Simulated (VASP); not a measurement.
# LuTiGe (P4/nmm) in VASP: single point with PBEsol

Aim: the single point of LuTiGe with PBEsol.

Program: VASP 6.6.1. These are calculated values, not measurements. Logs are shortened: lines on timing, memory, paths and dates and some standing lists are left out, and cuts for length are marked.

## 1. The cell of the first run

Symmetry: P4/nmm, No. 129, tetragonal system. The conventional cell has a = 3.998 Å, b = 3.998 Å, c = 7.543 Å, α = 90.00°, β = 90.00°, γ = 90.00°. Ge (site symmetry 4mm) has 4 Ti at 2.76 Å and 5 Lu at 2.92 to 3.03 Å within 3.6 Å. Lu (site symmetry 4mm) has 5 Ge at 2.92 to 3.03 Å and 4 Ti at 3.29 Å and 4 Lu at 3.65 Å within 3.8 Å. Within 3.6 Å of Ti (site symmetry -4m2) lie 4 Ge at 2.76 Å and 4 Ti at 2.83 Å and 4 Lu at 3.29 Å.

## 2. Single point, PBEsol

The input, INCAR:

```
SYSTEM = LuTiGe
ALGO = Normal
EDIFF = 1E-6
ENCUT = 600
GGA = PS
GGA_COMPAT = .FALSE.
ISIF = 2
ISMEAR = 0
LASPH = .TRUE.
LCHARG = .FALSE.
LREAL = .FALSE.
LWAVE = .FALSE.
NBANDS = 60
NELM = 120
PREC = Accurate
SIGMA = 0.1
```

The input, KPOINTS:

```
k-points
0
G
  4 4 4
  0 0 0
```

The input, POSCAR:

```
LuTiGe
1.0
    3.9982028500      0.0000000000      0.0000000000
    0.0000000000      3.9982028500      0.0000000000
    0.0000000000      0.0000000000      7.5431566800
Ge Lu Ti
2 2 2
Direct
    0.5000000000      0.0000000000      0.2517627900
    0.0000000000      0.5000000000      0.7482372100
    0.0000000000      0.5000000000      0.3469308000
    0.5000000000      0.0000000000      0.6530692000
    0.5000000000      0.5000000000      0.0000000000
    0.0000000000      0.0000000000      0.0000000000
```

Potentials or basis: VASP PAW PBE potentials, release 64 (Ge_d, Lu, Ti_sv).

The run is started by

```
$ cat potpaw_PBE.64/Ge_d/POTCAR potpaw_PBE.64/Lu/POTCAR potpaw_PBE.64/Ti_sv/POTCAR > POTCAR
$ mpirun -np 1 vasp_std > vasp.out
```

OUTCAR:

```text
SYSTEM = LuTiGe
   EDIFF = 1E-6
   ENCUT = 600
   GGA = PS
   ISIF = 2
   ISMEAR = 0
   LASPH = .TRUE.
   LREAL = .FALSE.
   NELM = 120
   PREC = Accurate

 ion  position               nearest neighbor table
   1  0.500  0.000  0.252-   5 2.76   6 2.76   5 2.76   6 2.76   3 2.92   3 2.92   3 2.92   3 2.92
                             4 3.03
   2  0.000  0.500  0.748-   5 2.76   6 2.76   6 2.76   5 2.76   4 2.92   4 2.92   4 2.92   4 2.92
                             3 3.03
   3  0.000  0.500  0.347-   1 2.92   1 2.92   1 2.92   1 2.92   2 3.03   6 3.29   6 3.29   5 3.29
                             5 3.29   4 3.65   4 3.65   4 3.65   4 3.65
   4  0.500  0.000  0.653-   2 2.92   2 2.92   2 2.92   2 2.92   1 3.03   5 3.29   6 3.29   6 3.29
                             5 3.29   3 3.65   3 3.65   3 3.65   3 3.65
   5  0.500  0.500  0.000-   1 2.76   2 2.76   1 2.76   2 2.76   6 2.83   6 2.83   6 2.83   6 2.83
                             4 3.29   3 3.29   4 3.29   3 3.29
   6  0.000  0.000  0.000-   1 2.76   2 2.76   2 2.76   1 2.76   5 2.83   5 2.83   5 2.83   5 2.83
                             4 3.29   4 3.29   3 3.29   3 3.29

  LATTYP: Found a simple tetragonal cell.
 ALAT       =     3.9982028500
 C/A-ratio  =     1.8866368123

  Lattice vectors:

 A1 = (   3.9982028500,   0.0000000000,   0.0000000000)
 A2 = (   0.0000000000,   3.9982028500,   0.0000000000)
 A3 = (   0.0000000000,   0.0000000000,   7.5431566800)

Analysis of symmetry for initial positions (statically):
=====================================================================
 Subroutine PRICEL returns:
 Original cell was already a primitive cell.

 Routine SETGRP: Setting up the symmetry group for a
 simple tetragonal supercell.

 Subroutine GETGRP returns: Found 16 space group operations
 (whereof  8 operations were pure point group operations)
 out of a pool of 16 trial point group operations.

The static configuration has the point symmetry D_2d.
 The point group associated with its full space group is D_4h.

Analysis of symmetry for dynamics (positions and initial velocities):
=====================================================================
 Subroutine PRICEL returns:
 Original cell was already a primitive cell.

 Routine SETGRP: Setting up the symmetry group for a
 simple tetragonal supercell.

 Subroutine GETGRP returns: Found 16 space group operations
 (whereof  8 operations were pure point group operations)
 out of a pool of 16 trial point group operations.

The dynamic configuration has the point symmetry D_2d.
 The point group associated with its full space group is D_4h.

 Subroutine INISYM returns: Found 16 space group operations
 (whereof  8 operations are pure point group operations),
 and found     1 'primitive' translations

----------------------------------------------------------------------------------------

                                     Primitive cell

  volume of cell :     120.5821

  direct lattice vectors                    reciprocal lattice vectors
     3.998202850  0.000000000  0.000000000     0.250112372  0.000000000  0.000000000
     0.000000000  3.998202850  0.000000000     0.000000000  0.250112372  0.000000000
     0.000000000  0.000000000  7.543156680     0.000000000  0.000000000  0.132570493

  length of vectors
     3.998202850  3.998202850  7.543156680     0.250112372  0.250112372  0.132570493

  position of ions in fractional coordinates (direct lattice)
     0.500000000  0.000000000  0.251762790
     0.000000000  0.500000000  0.748237210
     0.000000000  0.500000000  0.346930800
     0.500000000  0.000000000  0.653069200
     0.500000000  0.500000000  0.000000000
     0.000000000  0.000000000  0.000000000

  ion indices of the primitive-cell ions
   primitive index   ion index
                 1           1
                 2           2
                 3           3
                 4           4
                 5           5
                 6           6

----------------------------------------------------------------------------------------

 KPOINTS: k-points

Automatic generation of k-mesh.
 Grid dimensions read from file:
 generate k-points for:    4    4    4

 Generating k-lattice:

  Cartesian coordinates                     Fractional coordinates (reciprocal lattice)
     0.062528093  0.000000000  0.000000000     0.250000000  0.000000000  0.000000000
     0.000000000  0.062528093  0.000000000     0.000000000  0.250000000  0.000000000
     0.000000000  0.000000000  0.033142623     0.000000000  0.000000000  0.250000000

  Length of vectors
     0.062528093  0.062528093  0.033142623

  Shift w.r.t. Gamma in fractional coordinates (k-lattice)
     0.000000000  0.000000000  0.000000000

 Subroutine IBZKPT returns following result:
 ===========================================

 Found     18 irreducible k-points:

 Following reciprocal coordinates:
            Coordinates               Weight
  0.000000  0.000000  0.000000      1.000000
  0.250000  0.000000  0.000000      4.000000
  0.500000  0.000000  0.000000      2.000000
  0.250000  0.250000  0.000000      4.000000
  0.500000  0.250000  0.000000      4.000000
  0.500000  0.500000  0.000000      1.000000
[... 10 lines left out ...]
  0.500000  0.250000  0.500000      4.000000
  0.500000  0.500000  0.500000      1.000000
   k-points           NKPTS =     18   k-points in BZ     NKDIM =     18   number of bands    NBANDS=     60
   number of dos      NEDOS =    301   number of ions     NIONS =      6
   total plane-waves  NPLWV =  61440
   dimension x,y,z NGX =    32 NGY =   32 NGZ =   60
   dimension x,y,z NGXF=    64 NGYF=   64 NGZF=  120
   ions per type =               2   2   2
   NGX,Y,Z   is equivalent  to a cutoff of  13.31, 13.31, 13.22 a.u.
   NGXF,Y,Z  is equivalent  to a cutoff of  26.61, 26.61, 26.45 a.u.
 SYSTEM =  LuTiGe
   PREC   = accura    normal or accurate (medium, high low for compatibility)
   ISTART =      0    job   : 0-new  1-cont  2-samecut
   ICHARG =      2    charge: 1-file 2-atom 10-const
   ISPIN  =      1    spin polarized calculation?
   LNONCOLLINEAR =      F non collinear calculations
   LSORBIT =      F    spin-orbit coupling
   LASPH  =      T    aspherical Exc in radial PAW
   ENCUT  =  600.0 eV  44.10 Ry    6.64 a.u.   7.99  7.99 15.07*2*pi/ulx,y,z
   NELM   =    120;   NELMIN=  2; NELMDL= -5     # of ELM steps
   EDIFF  = 0.1E-05   stopping-criterion for ELM
   LREAL  =      F    real-space projection
   EDIFFG = 0.1E-04   stopping-criterion for IOM
   NSW    =      0    number of steps for IOM
   IBRION =     -1    ionic relax: 0-MD 1-quasi-New 2-CG
   NFREE  =      0    steps in history (QN), initial steepest desc. (CG)
   ISIF   =      2    stress and relaxation
   ISYM   =      2    0-nonsym 1-usesym 2-fastsym
   POTIM  = 0.5000    time-step for ionic-motion
   TEBEG  =    0.0;   TEEND  =   0.0 temperature during run
   PSTRESS=    0.0 pullay stress
   NELECT =     102.0000    total number of electrons
   NUPDOWN=      -1.0000    fix difference up-down
   EMIN   =  10.00;   EMAX   =-10.00  energy-range for DOS
   EFERMI =   0.00;   METHOD = LEGACY
   ISMEAR =     0;   SIGMA  =   0.10  broadening in eV -4-tet -1-fermi 0-gaus
   EFERMI_NEDOS =   21; number of points for ismear=-14 and -15
   IALGO  =     38    algorithm
   IMIX   =      4    mixing-type and parameters
     AMIX     =   0.40;   BMIX     =  1.00
     AMIX_MAG =   1.60;   BMIX_MAG =  1.00
  volume/ion in A,a.u.               =      20.10       135.62
  Fermi-wavevector in a.u.,A,eV,Ry     =   1.548272  2.925810 32.615159  2.397147
  Thomas-Fermi vector in A             =   2.653246
   LORBIT       =      0    0 simple, 1 ext, 2 COOP (PROOUT), +10 PAW based schemes
   GGA     = PS    functional components
   LHFCALC =     F    Hartree Fock is set to
   AEXX    =    0.0000 exact exchange contribution
   IVDW    =     0    specifies the selected vdW correction
   LEPSILON=     F    determine dielectric tensor
   LRPA    =     F    only Hartree local field effects (RPA)
 non-spin polarized calculation
 Gauss-broadening in eV      SIGMA  =   0.10
  energy-cutoff  :      600.00
  volume of cell :      120.58
 maximum number of plane-waves:      4080
 NGX is ok and might be reduce to    32
   NGX = 15   NGY = 15   NGZ = 31

 number of electron     101.9999957 magnetization

 Free energy of the ion-electron system (eV)
  ---------------------------------------------------
  ext. energy  EPLUGINS =         0.00000000
  ---------------------------------------------------
  free energy    TOTEN  =       -40.74370182 eV

  energy without entropy =      -40.69517302  energy(sigma->0) =      -40.71943742

 E-fermi :   5.3051     XC(G=0): -11.5625

 val. band max:        5.2904661946   @ k =   0.5000   0.2500   0.2500
 cond. band min:       5.3167286917   @ k =   0.0000   0.0000   0.5000
 fundamental gap:      0.0262624971
 Fermi energy:         5.3050831633

 k-point     1 :       0.0000    0.0000    0.0000
  band No.  band energies     occupation
      1     -51.0543      2.00000
      2     -50.9401      2.00000
      3     -50.5880      2.00000
      4     -50.5791      2.00000
      5     -27.5315      2.00000
      6     -27.5315      2.00000
[... 52 lines left out ...]
     59       8.1057      0.00000
     60       8.2680      0.00000

 k-point     2 :       0.2500    0.0000    0.0000
  band No.  band energies     occupation
      1     -51.0373      2.00000
      2     -50.9566      2.00000
      3     -50.5861      2.00000
      4     -50.5798      2.00000
      5     -27.4844      2.00000
      6     -27.4798      2.00000
[... 52 lines left out ...]
     59       7.9733      0.00000
     60       8.0477      0.00000

 k-point     3 :       0.5000    0.0000    0.0000
  band No.  band energies     occupation
      1     -50.9968      2.00000
      2     -50.9968      2.00000
      3     -50.5824      2.00000
      4     -50.5824      2.00000
      5     -27.4429      2.00000
      6     -27.4429      2.00000
[... 934 lines left out ...]
     59       8.0336      0.00000
     60       8.0336      0.00000

 k-point    18 :       0.5000    0.5000    0.5000
  band No.  band energies     occupation
      1     -50.9959      2.00000
      2     -50.9959      2.00000
      3     -50.5813      2.00000
      4     -50.5813      2.00000
      5     -27.5981      2.00000
      6     -27.5981      2.00000
[... 52 lines left out ...]
     59       8.9361      0.00000
     60       8.9372      0.00000

------------------------ aborting loop because EDIFF is reached ----------------------------------------

  FORCE on cell =-STRESS in cart. coord.  units (eV):
  Direction    XX          YY          ZZ          XY          YZ          ZX
  --------------------------------------------------------------------------------------
  -------------------------------------------------------------------------------------
  Total       -2.8807020     -2.8807020     -3.4114074      0.0000000      0.0000000      0.0000000
  in kB      -38.2759642    -38.2759642    -45.3274609      0.0000000      0.0000000      0.0000000
  external PRESSURE =     -40.6264631 kB  Pullay stress =       0.0000000 kB

 VOLUME and BASIS-vectors are now :
 -----------------------------------------------------------------------------
  energy-cutoff  :      600.00
  volume of cell :      120.58
      direct lattice vectors                 reciprocal lattice vectors
     3.998202850  0.000000000  0.000000000     0.250112372  0.000000000  0.000000000
     0.000000000  3.998202850  0.000000000     0.000000000  0.250112372  0.000000000
     0.000000000  0.000000000  7.543156680     0.000000000  0.000000000  0.132570493

 POSITION                                       TOTAL-FORCE (eV/Angst)
 -----------------------------------------------------------------------------------
      1.99910      0.00000      1.89909         0.000000     -0.000000     -0.102280
      0.00000      1.99910      5.64407        -0.000000      0.000000      0.102280
      0.00000      1.99910      2.61695        -0.000000     -0.000000     -0.281975
      1.99910      0.00000      4.92620         0.000000     -0.000000      0.281975
      1.99910      1.99910      0.00000         0.000000      0.000000      0.000000
      0.00000      0.00000      0.00000        -0.000000     -0.000000      0.000000
 -----------------------------------------------------------------------------------
    total drift:                                0.000000     -0.000000      0.000000

  FREE ENERGIE OF THE ION-ELECTRON SYSTEM (eV)
  ---------------------------------------------------
  free  energy   TOTEN  =       -40.7437018194 eV

  energy  without entropy=      -40.6951730207  energy(sigma->0) =      -40.71943742
```

Wall time 3.4 min (1 thread of Intel Xeon 8481C, shared host); peak memory 0.34 GiB.

Results:

| Quantity | Value |
| --- | --- |
| Free energy | -40.7437 eV |
| Pressure | -4.1 GPa |
| Largest force | 0.282 eV/Å |
| Band gap on the k mesh | zero (bands 51 and 52 overlap by 1.14 eV) |

Forces in eV/Å, atoms in the order of the input:
```
Ge   0.000  0.000 -0.102
Ge   0.000  0.000  0.102
Lu   0.000  0.000 -0.282
Lu   0.000  0.000  0.282
Ti   0.000  0.000  0.000
Ti   0.000  0.000  0.000
```

Caveat: the k points lie up to 0.39 Å⁻¹ apart, too coarse for converged energies and pressures of a metal; the PAW data sets were made with another functional, which shifts forces and pressure a little; spin-orbit coupling is left out, which moves the levels of the heavy elements.

The gap in the log of VASP goes by the Fermi energy; the results here count the filled bands.